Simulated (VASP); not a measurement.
# B16N16O (a cell with a defect) in VASP: notebook, part 3 of 3

VASP 6.6.1. Earlier steps stand in the parts before.

## 5. Single point, PBE

Input file INCAR:

```
SYSTEM = B16N16O
PREC = Accurate
ENCUT = 520
EDIFF = 1E-6
ISMEAR = -1
SIGMA = 0.01
LREAL = Auto
LASPH = .True.
NELM = 120
ALGO = Normal
ISIF = 2
LWAVE = .False.
LCHARG = .False.
GGA = PE
NELECT = 136.0
NBANDS = 89
GGA_COMPAT = .False.
```

Input file KPOINTS:

```
Automatic mesh
0
Gamma
  1 1 1
  0.25 0.25 0.25
```

Input file POSCAR:

```
B16N16O
1.0
   -3.6241103800      3.6241103800     -3.6241103800
    3.6241103800      3.6241103800      3.6241103800
    3.6241103800     -3.6241103800     -3.6241103800
B N O
16 16 1
Direct
    0.0118797430      0.0145388784      0.0039115806
    0.0067721447      0.2650493223      0.7605516143
    0.0118738105      0.5084020095      0.5100379972
   -0.0049572166      0.7589280435      0.2544303024
    0.2623981889      0.0094419034      0.7605605820
    0.2623952916      0.2650584279      0.5049516455
    0.2501297988      0.5033076559      0.2544261635
    0.2501324201      0.7589261120     -0.0011863601
    0.5057525317      0.0145421895      0.5100436538
    0.5006485205      0.2527903137      0.2544283709
    0.5175014840      0.5201596536      0.0156690868
    0.5006504520      0.7589265259      0.7483102653
    0.7562661488     -0.0023164305      0.2544365108
    0.7562592506      0.2527898998     -0.0011849805
    0.7562660109      0.5033057244      0.7482931577
    0.7562683563      0.7589212832      0.4931785494
    0.0335271245      0.0361938479      0.2544352692
    0.0062576736      0.2589178865      0.0044238443
    0.0062670553      0.5089219992      0.7544270768
    0.0335330570      0.7589259740      0.5316924150
    0.2562649596      0.0089237072      0.0044292249
    0.2512233085      0.2538821679      0.7493930138
    0.2562685467      0.5089246206      0.5044359328
    0.2613104737      0.7589247323      0.2544296126
    0.5062658991      0.0089234313      0.7544309398
    0.5062595527      0.2589235431      0.5044294484
    0.4789899639      0.4816497890      0.2544131948
    0.4789976899      0.7589236286     -0.0228275332
    0.7562622858      0.0361857080      0.5316764110
    0.7562705637      0.2639748517      0.2544378905
    0.7562661488      0.4816537900     -0.0228410538
    0.7562650451      0.7589232147      0.7594789373
    0.7562628377     -0.2410886834      0.2544227144
```

Potentials or basis: VASP PAW PBE potentials, release 64 (B, N, O).

Launch:

```bash
cat potpaw_PBE.64/B/POTCAR potpaw_PBE.64/N/POTCAR potpaw_PBE.64/O/POTCAR > POTCAR
mpirun -np 1 vasp_std > vasp.out
```

OUTCAR:

```text
SYSTEM = B16N16O
   PREC = Accurate
   ENCUT = 520
   EDIFF = 1E-6
   ISMEAR = -1
   LREAL = Auto
   LASPH = .True.
   NELM = 120
   ISIF = 2
   GGA = PE
   NELECT = 136.0

 ion  position               nearest neighbor table
   1  0.012  0.015  0.004-  17 1.49  18 1.55  21 1.55  32 1.58
   2  0.007  0.265  0.761-  29 1.49  19 1.55  18 1.55  22 1.58
   3  0.012  0.508  0.510-  20 1.49  19 1.55  23 1.55  30 1.58
   4  0.995  0.759  0.254-  33 1.50  24 1.67  20 1.68  17 1.68  31 1.68
   5  0.262  0.009  0.761-  20 1.49  25 1.55  21 1.55  22 1.58
   6  0.262  0.265  0.505-  17 1.49  23 1.55  26 1.55  22 1.58
   7  0.250  0.503  0.254-  27 1.49  18 1.55  23 1.55  24 1.58
   8  0.250  0.759  0.999-  28 1.49  21 1.55  19 1.55  24 1.58
   9  0.506  0.015  0.510-  29 1.49  26 1.55  25 1.55  24 1.58
  10  0.501  0.253  0.254-  27 1.49  21 1.55  26 1.55  30 1.58
  11  0.518  0.520  0.016-  33 1.50  22 1.67  27 1.68  28 1.68  31 1.68
  12  0.501  0.759  0.748-  28 1.49  25 1.55  23 1.55  32 1.58
  13  0.756  0.998  0.254-  33 1.50  30 1.67  29 1.68  17 1.68  28 1.68
  14  0.756  0.253  0.999-  31 1.49  25 1.55  18 1.55  30 1.58
  15  0.756  0.503  0.748-  31 1.49  26 1.55  19 1.55  32 1.58
  16  0.756  0.759  0.493-  33 1.50  32 1.67  20 1.68  29 1.68  27 1.68
  17  0.034  0.036  0.254-   6 1.49   1 1.49  13 1.68   4 1.68
  18  0.006  0.259  0.004-   1 1.55  14 1.55   2 1.55   7 1.55
  19  0.006  0.509  0.754-   2 1.55  15 1.55   3 1.55   8 1.55
  20  0.034  0.759  0.532-   5 1.49   3 1.49  16 1.68   4 1.68
  21  0.256  0.009  0.004-   8 1.55  10 1.55   1 1.55   5 1.55
  22  0.251  0.254  0.749-   5 1.58   6 1.58   2 1.58  11 1.67
[... 9 lines left out ...]
  32  0.756  0.759  0.759-   1 1.58  15 1.58  12 1.58  16 1.67
  33  0.756  0.759  0.254-  16 1.50  11 1.50  13 1.50   4 1.50

  LATTYP: Found a body centered cubic cell.
 ALAT       =     7.2482207600

  Lattice vectors:

 A1 = (  -3.6241103800,   3.6241103800,  -3.6241103800)
 A2 = (   3.6241103800,   3.6241103800,   3.6241103800)
 A3 = (   3.6241103800,  -3.6241103800,  -3.6241103800)

Analysis of symmetry for initial positions (statically):
=====================================================================
 Subroutine PRICEL returns:
 Original cell was already a primitive cell.

 Routine SETGRP: Setting up the symmetry group for a
 body centered cubic supercell.

 Subroutine GETGRP returns: Found  1 space group operations
 (whereof  1 operations were pure point group operations)
 out of a pool of 48 trial point group operations.

The static configuration has the point symmetry C_1 .

Analysis of symmetry for dynamics (positions and initial velocities):
=====================================================================
 Subroutine PRICEL returns:
 Original cell was already a primitive cell.

 Routine SETGRP: Setting up the symmetry group for a
 body centered cubic supercell.

 Subroutine GETGRP returns: Found  1 space group operations
 (whereof  1 operations were pure point group operations)
 out of a pool of 48 trial point group operations.

The dynamic configuration has the point symmetry C_1 .

 Subroutine INISYM returns: Found  1 space group operations
 (whereof  1 operations are pure point group operations),
 and found     1 'primitive' translations

----------------------------------------------------------------------------------------

[... 101 lines left out ...]
  Shift w.r.t. Gamma in fractional coordinates (k-lattice)
     0.250000000  0.250000000  0.250000000

 Subroutine IBZKPT returns following result:
 ===========================================

 Found      1 irreducible k-points:

 Following reciprocal coordinates:
            Coordinates               Weight
  0.250000  0.250000  0.250000      2.000000
   k-points           NKPTS =      1   k-points in BZ     NKDIM =      1   number of bands    NBANDS=     89
   number of dos      NEDOS =    301   number of ions     NIONS =     33
   total plane-waves  NPLWV = 110592
   dimension x,y,z NGX =    48 NGY =   48 NGZ =   48
   dimension x,y,z NGXF=    96 NGYF=   96 NGZF=   96
   ions per type =              16  16   1
   NGX,Y,Z   is equivalent  to a cutoff of  12.71, 12.71, 12.71 a.u.
   NGXF,Y,Z  is equivalent  to a cutoff of  25.42, 25.42, 25.42 a.u.
 SYSTEM =  B16N16O
   PREC   = accura    normal or accurate (medium, high low for compatibility)
   ISTART =      0    job   : 0-new  1-cont  2-samecut
   ICHARG =      2    charge: 1-file 2-atom 10-const
   ISPIN  =      1    spin polarized calculation?
   LNONCOLLINEAR =      F non collinear calculations
   LSORBIT =      F    spin-orbit coupling
   LASPH  =      T    aspherical Exc in radial PAW
   ENCUT  =  520.0 eV  38.22 Ry    6.18 a.u.  11.67 11.67 11.67*2*pi/ulx,y,z
   NELM   =    120;   NELMIN=  2; NELMDL= -5     # of ELM steps
   EDIFF  = 0.1E-05   stopping-criterion for ELM
   LREAL  =      T    real-space projection
   EDIFFG = 0.1E-04   stopping-criterion for IOM
   NSW    =      0    number of steps for IOM
[... 5 lines left out ...]
   TEBEG  =    0.0;   TEEND  =   0.0 temperature during run
   PSTRESS=    0.0 pullay stress
   NELECT =     136.0000    total number of electrons
   NUPDOWN=      -1.0000    fix difference up-down
   EMIN   =  10.00;   EMAX   =-10.00  energy-range for DOS
   EFERMI =   0.00;   METHOD = LEGACY
   ISMEAR =    -1;   SIGMA  =   0.01  broadening in eV -4-tet -1-fermi 0-gaus
   EFERMI_NEDOS =   21; number of points for ismear=-14 and -15
   IALGO  =     38    algorithm
   IMIX   =      4    mixing-type and parameters
     AMIX     =   0.40;   BMIX     =  1.00
     AMIX_MAG =   1.60;   BMIX_MAG =  1.00
  volume/ion in A,a.u.               =       5.77        38.94
  Fermi-wavevector in a.u.,A,eV,Ry     =   1.463411  2.765446 29.137862  2.141572
  Thomas-Fermi vector in A             =   2.579509
   LORBIT       =      0    0 simple, 1 ext, 2 COOP (PROOUT), +10 PAW based schemes
   GGA     = PE    functional components
   LHFCALC =     F    Hartree Fock is set to
   AEXX    =    0.0000 exact exchange contribution
   IVDW    =     0    specifies the selected vdW correction
   LEPSILON=     F    determine dielectric tensor
   LRPA    =     F    only Hartree local field effects (RPA)
 non-spin polarized calculation
  energy-cutoff  :      520.00
  volume of cell :      190.40
 maximum number of plane-waves:      5072
 NGX is ok and might be reduce to    48
   NGX = 23   NGY = 23   NGZ = 23

 number of electron     135.9999997 magnetization

 Free energy of the ion-electron system (eV)
  ---------------------------------------------------
  ext. energy  EPLUGINS =         0.00000000
  ---------------------------------------------------
  free energy    TOTEN  =      -254.02287093 eV

  energy without entropy =     -254.02287093  energy(sigma->0) =     -254.02287093

 E-fermi :   8.4221     XC(G=0): -13.0316

 val. band max:        8.1607531957   @ k =   0.2500   0.2500   0.2500
 cond. band min:      14.7644877310   @ k =   0.2500   0.2500   0.2500
 fundamental gap:      6.6037345353
 Fermi energy:         8.4221287920

 k-point     1 :       0.2500    0.2500    0.2500
  band No.  band energies     occupation
      1     -14.8428      2.00000
      2     -11.3933      2.00000
      3     -11.3932      2.00000
      4     -11.3931      2.00000
      5      -9.4870      2.00000
      6      -8.3349      2.00000
[... 72 lines left out ...]
     79      15.7536      0.00000
     80      16.5470      0.00000
 [bands above 80 left out]

------------------------ aborting loop because EDIFF is reached ----------------------------------------

  FORCE on cell =-STRESS in cart. coord.  units (eV):
  Direction    XX          YY          ZZ          XY          YZ          ZX
  --------------------------------------------------------------------------------------
  -------------------------------------------------------------------------------------
  Total       55.9612951     55.9604321     55.9579807      0.0068277     -0.0048571      0.0023758
  in kB      470.9058632    470.8986014    470.8779731      0.0574545     -0.0408720      0.0199919
  external PRESSURE =     470.8941459 kB  Pullay stress =       0.0000000 kB

 VOLUME and BASIS-vectors are now :
 -----------------------------------------------------------------------------
  energy-cutoff  :      520.00
  volume of cell :      190.40
      direct lattice vectors                 reciprocal lattice vectors
    -3.624110380  3.624110380 -3.624110380     0.000000000  0.137964893 -0.137964893
     3.624110380  3.624110380  3.624110380     0.137964893  0.137964893  0.000000000
     3.624110380 -3.624110380 -3.624110380     0.137964893  0.000000000 -0.137964893

 POSITION                                       TOTAL-FORCE (eV/Angst)
 -----------------------------------------------------------------------------------
      0.02381      0.08157     -0.00454        -0.011023     -0.003268      0.012298
      3.69235     -1.77121     -1.82030        -0.002828      0.012183     -0.013561
      3.64791      0.03710     -0.04896        -0.010176     -0.010644      0.001849
      0.06638      5.43450     -1.77779        -0.037717      0.036437     -0.036915
      1.83961     -1.77118     -3.67310         0.011919      0.010735      0.002462
      1.83965      0.08155     -1.82035         0.011403     -0.002432     -0.011813
[... 25 lines left out ...]
      2.76207      2.73877     -2.74280        -0.008823      0.009340      0.009170
      0.93165      4.56910     -0.91246        -0.001695      0.000244     -0.000616
 -----------------------------------------------------------------------------------
    total drift:                               -0.005892     -0.001758     -0.003989

  FREE ENERGIE OF THE ION-ELECTRON SYSTEM (eV)
  ---------------------------------------------------
  free  energy   TOTEN  =      -254.0228709307 eV

  energy  without entropy=     -254.0228709307  energy(sigma->0) =     -254.02287093
```

Wall time 2.4 min (1 thread of Intel Xeon 8259CL, shared host); peak memory 0.33 GiB.

What came out:

```
Free energy   : -254.0229 eV
Largest force : 0.067 eV/Å
```

Forces on the atoms (eV/Å):
```
B   -0.011 -0.003  0.012
B   -0.003  0.012 -0.014
B   -0.010 -0.011  0.002
B   -0.038  0.036 -0.037
B    0.012  0.011  0.002
B    0.011 -0.002 -0.012
B    0.009  0.003  0.011
B    0.011 -0.011 -0.002
B   -0.003 -0.012  0.011
B   -0.012  0.003 -0.011
B   -0.037 -0.038  0.036
B   -0.012  0.012 -0.002
B    0.038  0.038  0.039
B    0.003 -0.012 -0.012
B    0.005  0.009  0.011
B    0.038 -0.038 -0.038
N   -0.001 -0.023  0.000
N    0.001  0.001  0.000
N    0.001  0.000  0.000
N    0.000  0.000  0.023
N    0.000  0.000  0.000
N    0.008  0.009 -0.007
N    0.000  0.001  0.001
N    0.009 -0.009  0.009
N    0.000  0.001  0.000
N   -0.001  0.001  0.000
N    0.001  0.023 -0.001
N    0.000  0.001 -0.023
N   -0.022 -0.001 -0.002
N   -0.009 -0.010 -0.007
N    0.024  0.001  0.000
N   -0.009  0.009  0.009
O   -0.002  0.000 -0.001
```

Levels at points of the mesh, in eV from the Fermi level:
```
           k point  band 66  band 67  band 68  band 69  band 70  band 71
(0.25, 0.25, 0.25)    -0.26    -0.26    -0.26     6.34     6.34     6.34
```

Caveat: the k points lie up to 1.23 Å⁻¹ apart, too coarse for converged energies, forces and pressures; the cell carries a net charge on a neutralising background, which shifts energy and pressure; the cell is charged against a uniform background, so pressure and absolute levels hang on convention.
